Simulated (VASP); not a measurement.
## YbS: structure and properties in VASP

Aim: relax YbS, then compute properties on the relaxed cell. The steps: magnetic order: ferromagnetic, magnetic order: antiferromagnetic, q = (0, 0, 1/2), magnetic order: antiferromagnetic, q = (1/2, 1/2, 0), the orders side by side, relaxing cell and atoms (PBEsol + U), second relaxation, density, ELF and potential (PBEsol + U), bands along the symmetry lines (PBEsol + U), density of states (PBEsol + U), field gradients at the nuclei (PBEsol + U), volume scan with PBEsol + U, fit for PBEsol + U and a single point (PBEsol + U), changed input. The start is a cell from a database of measured crystal structures.

Method: PBEsol, DFT+U (Yb f 6 eV), spin-polarised from a ferromagnetic start (one magnetic atom a cell); plane waves and PAW (Yb, S), in the first sound run; inputs show where later runs differ, in VASP 6.6.1.

The database entry behind the starting cell differs from later determinations by our own check (about 0.3 % short), so it need not match the best structure at ambient conditions.

## 1. Starting point

It takes space group Fm-3m (No. 225, cubic). Conventional cell: a = 5.677 Å, b = 5.677 Å, c = 5.677 Å, α = 90.00°, β = 90.00°, γ = 90.00°. Nearest to Yb lie 6 S at 2.84 Å. Nearest to S lie 6 Yb at 2.84 Å. Farther neighbours and most contacts between anions are not listed.

## 2. Magnetic order: ferromagnetic

The properties of a magnet depend on its order, so a few collinear patterns are compared first on the cell as listed, beginning with all moments parallel. PBEsol restores the gradient expansion of exchange and is tuned for the cells of solids. A Hubbard U penalises fractional filling of the localised shell, which semilocal functionals favour.

Input file INCAR:

```
SYSTEM = YbS
PREC = Accurate
ENCUT = 450
EDIFF = 1E-06
NELM = 150
ISMEAR = 0
SIGMA = 0.05
LREAL = .FALSE.
ALGO = Normal
GGA = PS
NBANDS = 23
ISPIN = 2
MAGMOM = 1 0
LDAU = .TRUE.
LDAUTYPE = 2
LDAUL = 3 -1
LDAUU = 6 0
LDAUJ = 0 0
LDAUPRINT = 1
LASPH = .TRUE.
LMAXMIX = 6
AMIX = 0.2
BMIX = 1E-04
AMIX_MAG = 0.8
BMIX_MAG = 1E-04
LORBIT = 11
LWAVE = .FALSE.
LCHARG = .FALSE.
KPAR = 4
ISIF = 2
```

Input file POSCAR:

```
YbS
1.0
    0.0000000000      2.8385000000      2.8385000000
    2.8385000000      0.0000000000      2.8385000000
    2.8385000000      2.8385000000      0.0000000000
Yb S
1 1
Direct
    0.5000000000      0.5000000000      0.5000000000
    0.0000000000      0.0000000000      0.0000000000
```

Input file KPOINTS:

```
Automatic mesh
0
Gamma
7 7 7
0 0 0
```

PAW data sets: Yb and S (PBE family, release 64).

The run is started by

```sh
$ mpirun -np 4 vasp_std
```

What it wrote:

```text
[banner, memory and clock lines left out]
running    4 mpi-ranks, on    1 nodes
 distrk:  each k-point on    1 cores,    4 groups
 distr:  one band on    1 cores,    1 groups

 POSCAR found type information on POSCAR YbS
 POSCAR found :  2 types and       2 ions
|                                                                             |
|               ----> ADVICE to this user running VASP <----                  |
|                                                                             |
|     You enforced a specific xc type in the INCAR file but a different       |
|     [... a line on the potential file left out ...]
|     I HOPE YOU KNOW WHAT YOU ARE DOING!                                     |
|                                                                             |

 LDA part: xc-table for (Slater+PW92), standard interpolation
 POSCAR, INCAR and KPOINTS ok, starting setup
 FFT: planning ... GRIDC
 FFT: planning ... GRID_SOFT
 FFT: planning ... GRID
 WAVECAR not read
 entering main loop
       N       E                     dE             d eps       ncg     rms          rms(c)
DAV:   1     0.158986264846E+03    0.15899E+03   -0.94742E+03  2675   0.735E+03
DAV:   2     0.108648036668E+02   -0.14812E+03   -0.14028E+03  2502   0.823E+02
DAV:   3    -0.850112727931E+01   -0.19366E+02   -0.19077E+02  2656   0.118E+02
DAV:   4    -0.118253052309E+02   -0.33242E+01   -0.33093E+01  3393   0.379E+01
DAV:   5    -0.122458129508E+02   -0.42051E+00   -0.42024E+00  3051   0.129E+01    0.234E+01
DAV:   6    -0.119146370342E+02    0.33118E+00   -0.20353E+00  2788   0.723E+01    0.189E+01
DAV:   7    -0.118823949278E+02    0.32242E-01   -0.42577E-01  3434   0.109E+01    0.222E+01
DAV:   8    -0.118859083325E+02   -0.35134E-02   -0.19973E-02  3349   0.132E+00    0.237E+01
DAV:   9    -0.118733749821E+02    0.12533E-01   -0.67476E-02  3124   0.688E+00    0.104E+01
DAV:  10    -0.118818997971E+02   -0.85248E-02   -0.39489E-02  2731   0.194E+00    0.408E+00
DAV:  11    -0.118791095619E+02    0.27902E-02   -0.47393E-03  2875   0.179E+00    0.249E+00
DAV:  12    -0.118772981363E+02    0.18114E-02   -0.43776E-03  2898   0.731E-01    0.141E+00
DAV:  13    -0.118772331349E+02    0.65001E-04   -0.63747E-04  2914   0.164E-01    0.105E+00
DAV:  14    -0.118772280904E+02    0.50445E-05   -0.62037E-05  3465   0.660E-02    0.972E-01
DAV:  15    -0.118772104350E+02    0.17655E-04   -0.68205E-05  2973   0.251E-01    0.311E-01
DAV:  16    -0.118772108337E+02   -0.39863E-06   -0.14223E-05  3248   0.453E-02    0.289E-01
DAV:  17    -0.118772108344E+02   -0.75670E-09   -0.85838E-07  1824   0.834E-03
   1 F= -.11877211E+02 E0= -.11877211E+02  d E =-.132103E-16  mag=     0.0000
```

Run time: 33 s. Hardware: 4 MPI ranks of Intel Xeon Platinum 8488C (Sapphire Rapids), shared host; peak memory 0.75 GiB; 2.1 min of CPU time.

The logs omit lines about the potential files and the build; timing stands in the text.

From OUTCAR (step 2):

```text
ion  position               nearest neighbor table
   1  0.500  0.500  0.500-   2 2.84   2 2.84   2 2.84   2 2.84   2 2.84   2 2.84
   2  0.000  0.000  0.000-   1 2.84   1 2.84   1 2.84   1 2.84   1 2.84   1 2.84

  LATTYP: Found a face centered cubic cell.
 ALAT       =     5.6770000000

 Subroutine GETGRP returns: Found 48 space group operations
 (whereof 48 operations were pure point group operations)

The static configuration has the point symmetry O_h .

 Found     20 irreducible k-points:

   k-points           NKPTS =     20   k-points in BZ     NKDIM =     20   number of bands    NBANDS=     23

   dimension x,y,z NGX =    28 NGY =   28 NGZ =   28
   dimension x,y,z NGXF=    56 NGYF=   56 NGZF=   56

   ENCUT  =  450.0 eV  33.07 Ry    5.75 a.u.   6.94  6.94  6.94*2*pi/ulx,y,z

   NELECT =      30.0000    total number of electrons

 k-points in reciprocal lattice and weights: Automatic mesh
   0.00000000  0.00000000  0.00000000       0.003
   0.14285714  0.00000000  0.00000000       0.023
   0.28571429  0.00000000  0.00000000       0.023
   0.42857143  0.00000000  0.00000000       0.023
   0.14285714  0.14285714  0.00000000       0.017
   0.28571429  0.14285714  0.00000000       0.070
   0.42857143  0.14285714  0.00000000       0.070
  -0.42857143  0.14285714  0.00000000       0.070
  -0.28571429  0.14285714  0.00000000       0.070
[...]
-0.42857143  0.42857143  0.14285714       0.070
  -0.28571429  0.42857143  0.14285714       0.070

atom =   1  type =  1  l = 3

 onsite density matrix

spin component  1

  0.9881 -0.0000  0.0001 -0.0000 -0.0000  0.0000  0.0000
 -0.0000  0.9865 -0.0000 -0.0000  0.0000  0.0000  0.0000
  0.0001 -0.0000  0.9881 -0.0000 -0.0000 -0.0000 -0.0000
 -0.0000 -0.0000 -0.0000  0.9882  0.0000  0.0000 -0.0000
 -0.0000  0.0000 -0.0000  0.0000  0.9881 -0.0000 -0.0001
  0.0000  0.0000 -0.0000  0.0000 -0.0000  0.9881  0.0000
  0.0000  0.0000 -0.0000 -0.0000 -0.0001  0.0000  0.9881

spin component  2

  0.9881 -0.0000  0.0000 -0.0000 -0.0000  0.0000  0.0000
 -0.0000  0.9865  0.0000 -0.0000  0.0000  0.0000  0.0000
  0.0000  0.0000  0.9881 -0.0000 -0.0000 -0.0000 -0.0000
 -0.0000 -0.0000 -0.0000  0.9881  0.0000  0.0000 -0.0000
 -0.0000  0.0000 -0.0000  0.0000  0.9881 -0.0000 -0.0000
  0.0000  0.0000 -0.0000  0.0000 -0.0000  0.9880  0.0000
  0.0000  0.0000 -0.0000 -0.0000 -0.0000  0.0000  0.9881

 occupancies and eigenvectors

  o =  0.9865  v =  0.0000  0.0000  0.0000  0.0000  0.0000  0.0000  0.0000 -0.0000 -1.0000  0.0000  0.0000  0.0000  0.0000  0.0000      0.0000  0.0000  0.0000  0.0000  0.0000  0.0000  0.0000  0.0000  0.0000  0.0000  0.0000  0.0000  0.0000  0.0000
  o =  0.9865  v =  0.0000  1.0000  0.0000  0.0000  0.0000  0.0000 -0.0000  0.0000  0.0000  0.0000  0.0000  0.0000  0.0000  0.0000      0.0000  0.0000  0.0000  0.0000  0.0000  0.0000  0.0000  0.0000  0.0000  0.0000  0.0000  0.0000  0.0000  0.0000
  o =  0.9880  v =  0.0000  0.0000  0.0000  0.0000  0.0000  0.0000  0.0000 -0.6124  0.0000  0.7906 -0.0000  0.0026  0.0026  0.0020      0.0000  0.0000  0.0000  0.0000  0.0000  0.0000  0.0000  0.0000  0.0000  0.0000  0.0000  0.0000  0.0000  0.0000
  o =  0.9880  v =  0.0000  0.0000  0.0000  0.0000  0.0000  0.0000  0.0000 -0.0023 -0.0000  0.0030 -0.0000 -0.7660 -0.2475 -0.5933      0.0000  0.0000  0.0000  0.0000  0.0000  0.0000  0.0000  0.0000  0.0000  0.0000  0.0000  0.0000  0.0000  0.0000
  o =  0.9880  v =  0.0000  0.0000  0.0000  0.0000  0.0000  0.0000  0.0000 -0.0010 -0.0000  0.0013  0.0000  0.1957 -0.9689  0.1516      0.0000  0.0000  0.0000  0.0000  0.0000  0.0000  0.0000  0.0000  0.0000  0.0000  0.0000  0.0000  0.0000  0.0000
  o =  0.9881  v =  0.0000 -0.0000  0.0000  0.0000  0.5343  0.7370  0.4139  0.0000  0.0000  0.0000  0.0000  0.0000  0.0000  0.0000      0.0000  0.0000  0.0000  0.0000  0.0000  0.0000  0.0000  0.0000  0.0000  0.0000  0.0000  0.0000  0.0000  0.0000
  o =  0.9881  v =  0.6124  0.0000 -0.7906  0.0000  0.0000 -0.0000 -0.0000  0.0000  0.0000  0.0000  0.0000  0.0000  0.0000  0.0000      0.0000  0.0000  0.0000  0.0000  0.0000  0.0000  0.0000  0.0000  0.0000  0.0000  0.0000  0.0000  0.0000  0.0000
  o =  0.9881  v =  0.0000 -0.0000 -0.0000 -0.0000 -0.5827  0.6758 -0.4513  0.0000  0.0000  0.0000  0.0000  0.0000  0.0000  0.0000      0.0000  0.0000  0.0000  0.0000  0.0000  0.0000  0.0000  0.0000  0.0000  0.0000  0.0000  0.0000  0.0000  0.0000
  o =  0.9881  v =  0.0000  0.0000  0.0000  0.0000  0.0000  0.0000  0.0000 -0.0098 -0.0000 -0.0076  0.0576 -0.6113 -0.0000  0.7892      0.0000  0.0000  0.0000  0.0000  0.0000  0.0000  0.0000  0.0000  0.0000  0.0000  0.0000  0.0000  0.0000  0.0000
  o =  0.9881  v =  0.0000  0.0000  0.0000  0.0000  0.0000  0.0000  0.0000 -0.7890 -0.0000 -0.6112 -0.0625  0.0054  0.0000 -0.0070      0.0000  0.0000  0.0000  0.0000  0.0000  0.0000  0.0000  0.0000  0.0000  0.0000  0.0000  0.0000  0.0000  0.0000
  o =  0.9881  v =  0.0000  0.0000  0.0000  0.0000  0.0000  0.0000  0.0000 -0.0489 -0.0000 -0.0379  0.9964  0.0357  0.0000 -0.0460      0.0000  0.0000  0.0000  0.0000  0.0000  0.0000  0.0000  0.0000  0.0000  0.0000  0.0000  0.0000  0.0000  0.0000
  o =  0.9882  v =  0.0000 -0.0000  0.0000  0.4296  0.5530 -0.0000 -0.7139  0.0000  0.0000  0.0000  0.0000  0.0000  0.0000  0.0000      0.0000  0.0000  0.0000  0.0000  0.0000  0.0000  0.0000  0.0000  0.0000  0.0000  0.0000  0.0000  0.0000  0.0000
  o =  0.9882  v =  0.0000 -0.0000  0.0000  0.9030 -0.2630 -0.0000  0.3396  0.0000  0.0000  0.0000  0.0000  0.0000  0.0000  0.0000      0.0000  0.0000  0.0000  0.0000  0.0000  0.0000  0.0000  0.0000  0.0000  0.0000  0.0000  0.0000  0.0000  0.0000
  o =  0.9882  v = -0.7906  0.0000 -0.6124  0.0000  0.0000 -0.0000 -0.0000  0.0000  0.0000  0.0000  0.0000  0.0000  0.0000  0.0000      0.0000  0.0000  0.0000  0.0000  0.0000  0.0000  0.0000  0.0000  0.0000  0.0000  0.0000  0.0000  0.0000  0.0000

 average (electrostatic) potential at core
       1 -31.1406       2 -87.9159

 E-fermi :   3.5638

 spin component 1
 k-point     1 :       0.0000    0.0000    0.0000
  band No.  band energies     occupation
    ...
     11       2.8353      1.00000
     12       2.8353      1.00000
     13       3.2630      1.00000
     14       3.2630      1.00000
     15       3.2630      1.00000
     16       5.2656      0.00000
     17       6.0338      0.00000
     18       6.0338      0.00000
     19       6.0338      0.00000
     20       7.0504      0.00000
    ...

 k-point     2 :       0.1429    0.0000    0.0000
  band No.  band energies     occupation
    ...
     11       2.8153      1.00000
     12       2.8359      1.00000
     13       3.0167      1.00000
     14       3.0881      1.00000
     15       3.0881      1.00000
     16       5.8205      0.00000
     17       6.4350      0.00000
     18       6.4351      0.00000
     19       6.6299      0.00000
     20       7.7572      0.00000
    ...

 k-point     3 :       0.2857    0.0000    0.0000
  band No.  band energies     occupation
    ...
     11       2.7767      1.00000
     12       2.8373      1.00000
     13       2.8631      1.00000
     14       2.8854      1.00000
     15       2.8854      1.00000
     16       6.1591      0.00000
     17       7.4719      0.00000
     18       7.4719      0.00000
     19       8.4132      0.00000
     20       9.4240      0.00000
    ...

 k-point     4 :       0.4286    0.0000    0.0000
  band No.  band energies     occupation
    ...
     11       2.7481      1.00000
     12       2.8048      1.00000
     13       2.8048      1.00000
     14       2.8314      1.00000
     15       2.8384      1.00000
     16       6.8629      0.00000
     17       8.8576      0.00000
     18       8.8925      0.00000
     19       8.8925      0.00000
     20      10.9242      0.00000
    ...

 k-point     5 :       0.1429    0.1429    0.0000
  band No.  band energies     occupation
    ...
     11       2.8156      1.00000
     12       2.8208      1.00000
     13       2.9474      1.00000
     14       3.1328      1.00000
     15       3.1328      1.00000
     16       5.4284      0.00000
     17       6.0675      0.00000
     18       6.9952      0.00000
     19       6.9952      0.00000
     20       7.2670      0.00000
    ...

 k-point     6 :       0.2857    0.1429    0.0000
  band No.  band energies     occupation
    ...
     11       2.7909      1.00000
     12       2.8203      1.00000
     13       2.8486      1.00000
     14       2.9463      1.00000
     15       2.9914      1.00000
     16       5.4193      0.00000
     17       7.0049      0.00000
     18       7.8066      0.00000
     19       8.0904      0.00000
     20       8.3685      0.00000
    ...

  Total       -0.9741179     -0.9741179     -0.9741179     -0.0000000      0.0000000     -0.0000000
  in kB      -34.1212883    -34.1212883    -34.1212883     -0.0000000      0.0000000     -0.0000000
  external PRESSURE =     -34.1212883 kB  Pullay stress =       0.0000000 kB

  energy-cutoff  :      450.00
  volume of cell :       45.74
      direct lattice vectors                 reciprocal lattice vectors
     0.000000000  2.838500000  2.838500000    -0.176149375  0.176149375  0.176149375
     2.838500000  0.000000000  2.838500000     0.176149375 -0.176149375  0.176149375
     2.838500000  2.838500000  0.000000000     0.176149375  0.176149375 -0.176149375

 POSITION                                       TOTAL-FORCE (eV/Angst)
 -----------------------------------------------------------------------------------
      2.83850      2.83850      2.83850         0.000000     -0.000000      0.000000
      0.00000      0.00000      0.00000        -0.000000      0.000000     -0.000000
 -----------------------------------------------------------------------------------
    total drift:                                0.000000      0.000000      0.000000

  FREE ENERGIE OF THE ION-ELECTRON SYSTEM (eV)
  ---------------------------------------------------
  free  energy   TOTEN  =       -11.8772108344 eV

  energy  without entropy=      -11.8772108344  energy(sigma->0) =      -11.87721083

 total charge
# of ion       s       p       d       f       tot
--------------------------------------------------
    1        2.097   6.062   0.304  13.821  22.284
    2        1.307   2.442   0.000   0.000   3.749
--------------------------------------------------
tot          3.405   8.504   0.304  13.821  26.034

 magnetization (x)
# of ion       s       p       d       f       tot
--------------------------------------------------
    1       -0.000  -0.000  -0.000   0.000   0.000
    2        0.000   0.000   0.000   0.000   0.000
--------------------------------------------------
tot          0.000   0.000  -0.000   0.000   0.000

[... 6 further parts left out ...]
```

The gap is read on the k-mesh alone, so it is an upper bound where the band edges lie off the mesh. DFT+U on an f shell has many metastable occupations, and no search among them was made. The PAW data sets were made with PBE, which is usual practice but a small mismatch for other functionals. At this level the cell is under a tension of 3.4 GPa, so at these settings it is away from equilibrium.

Numbers from this step:

```yaml
scf_cycles: 17
electrons: 30
bands: 23
irreducible_k_points: 20
symmetry_operations: 48
free_energy_toten: -11.88 eV
fermi_energy: 3.564 eV
pressure: -3.412 GPa
metallic: no
valence_top_at_k: 0, 0, 0
conduction_bottom_at_k: 0.4286, 0.4286, 0
least_direct_gap_at_k: 0.4286, 0.4286, 0
gap_on_the_k_mesh: 0.5798 eV
least_direct_gap_on_the_k_mesh: 0.8115 eV
```

The spin moment in the PAW sphere vanishes on all atoms.

The moments fall under 0.1 μB, and the mesh shows a gap of 0.58 eV.

[end of part 1 of 11]

[Lines on the potential files, build, host, timing and source positions are cut from VASP's logs without a mark.]

[Logs are printed without paths, hosts, clocks, repeated set-up lines and the standing remarks that a program may print on its own settings, such as how far it seeks lower states.]

[Hosts, paths, dates, database ids (printed as entryN), source tags and the programs' standing remarks are cut or masked in the printed files.]

[A measured line is paired with the nearest computed mode of its activity, which favours agreement.]

[In band tables of VASP the shares of atoms and orbitals are scaled to a sum of 1 inside the atoms' spheres.]
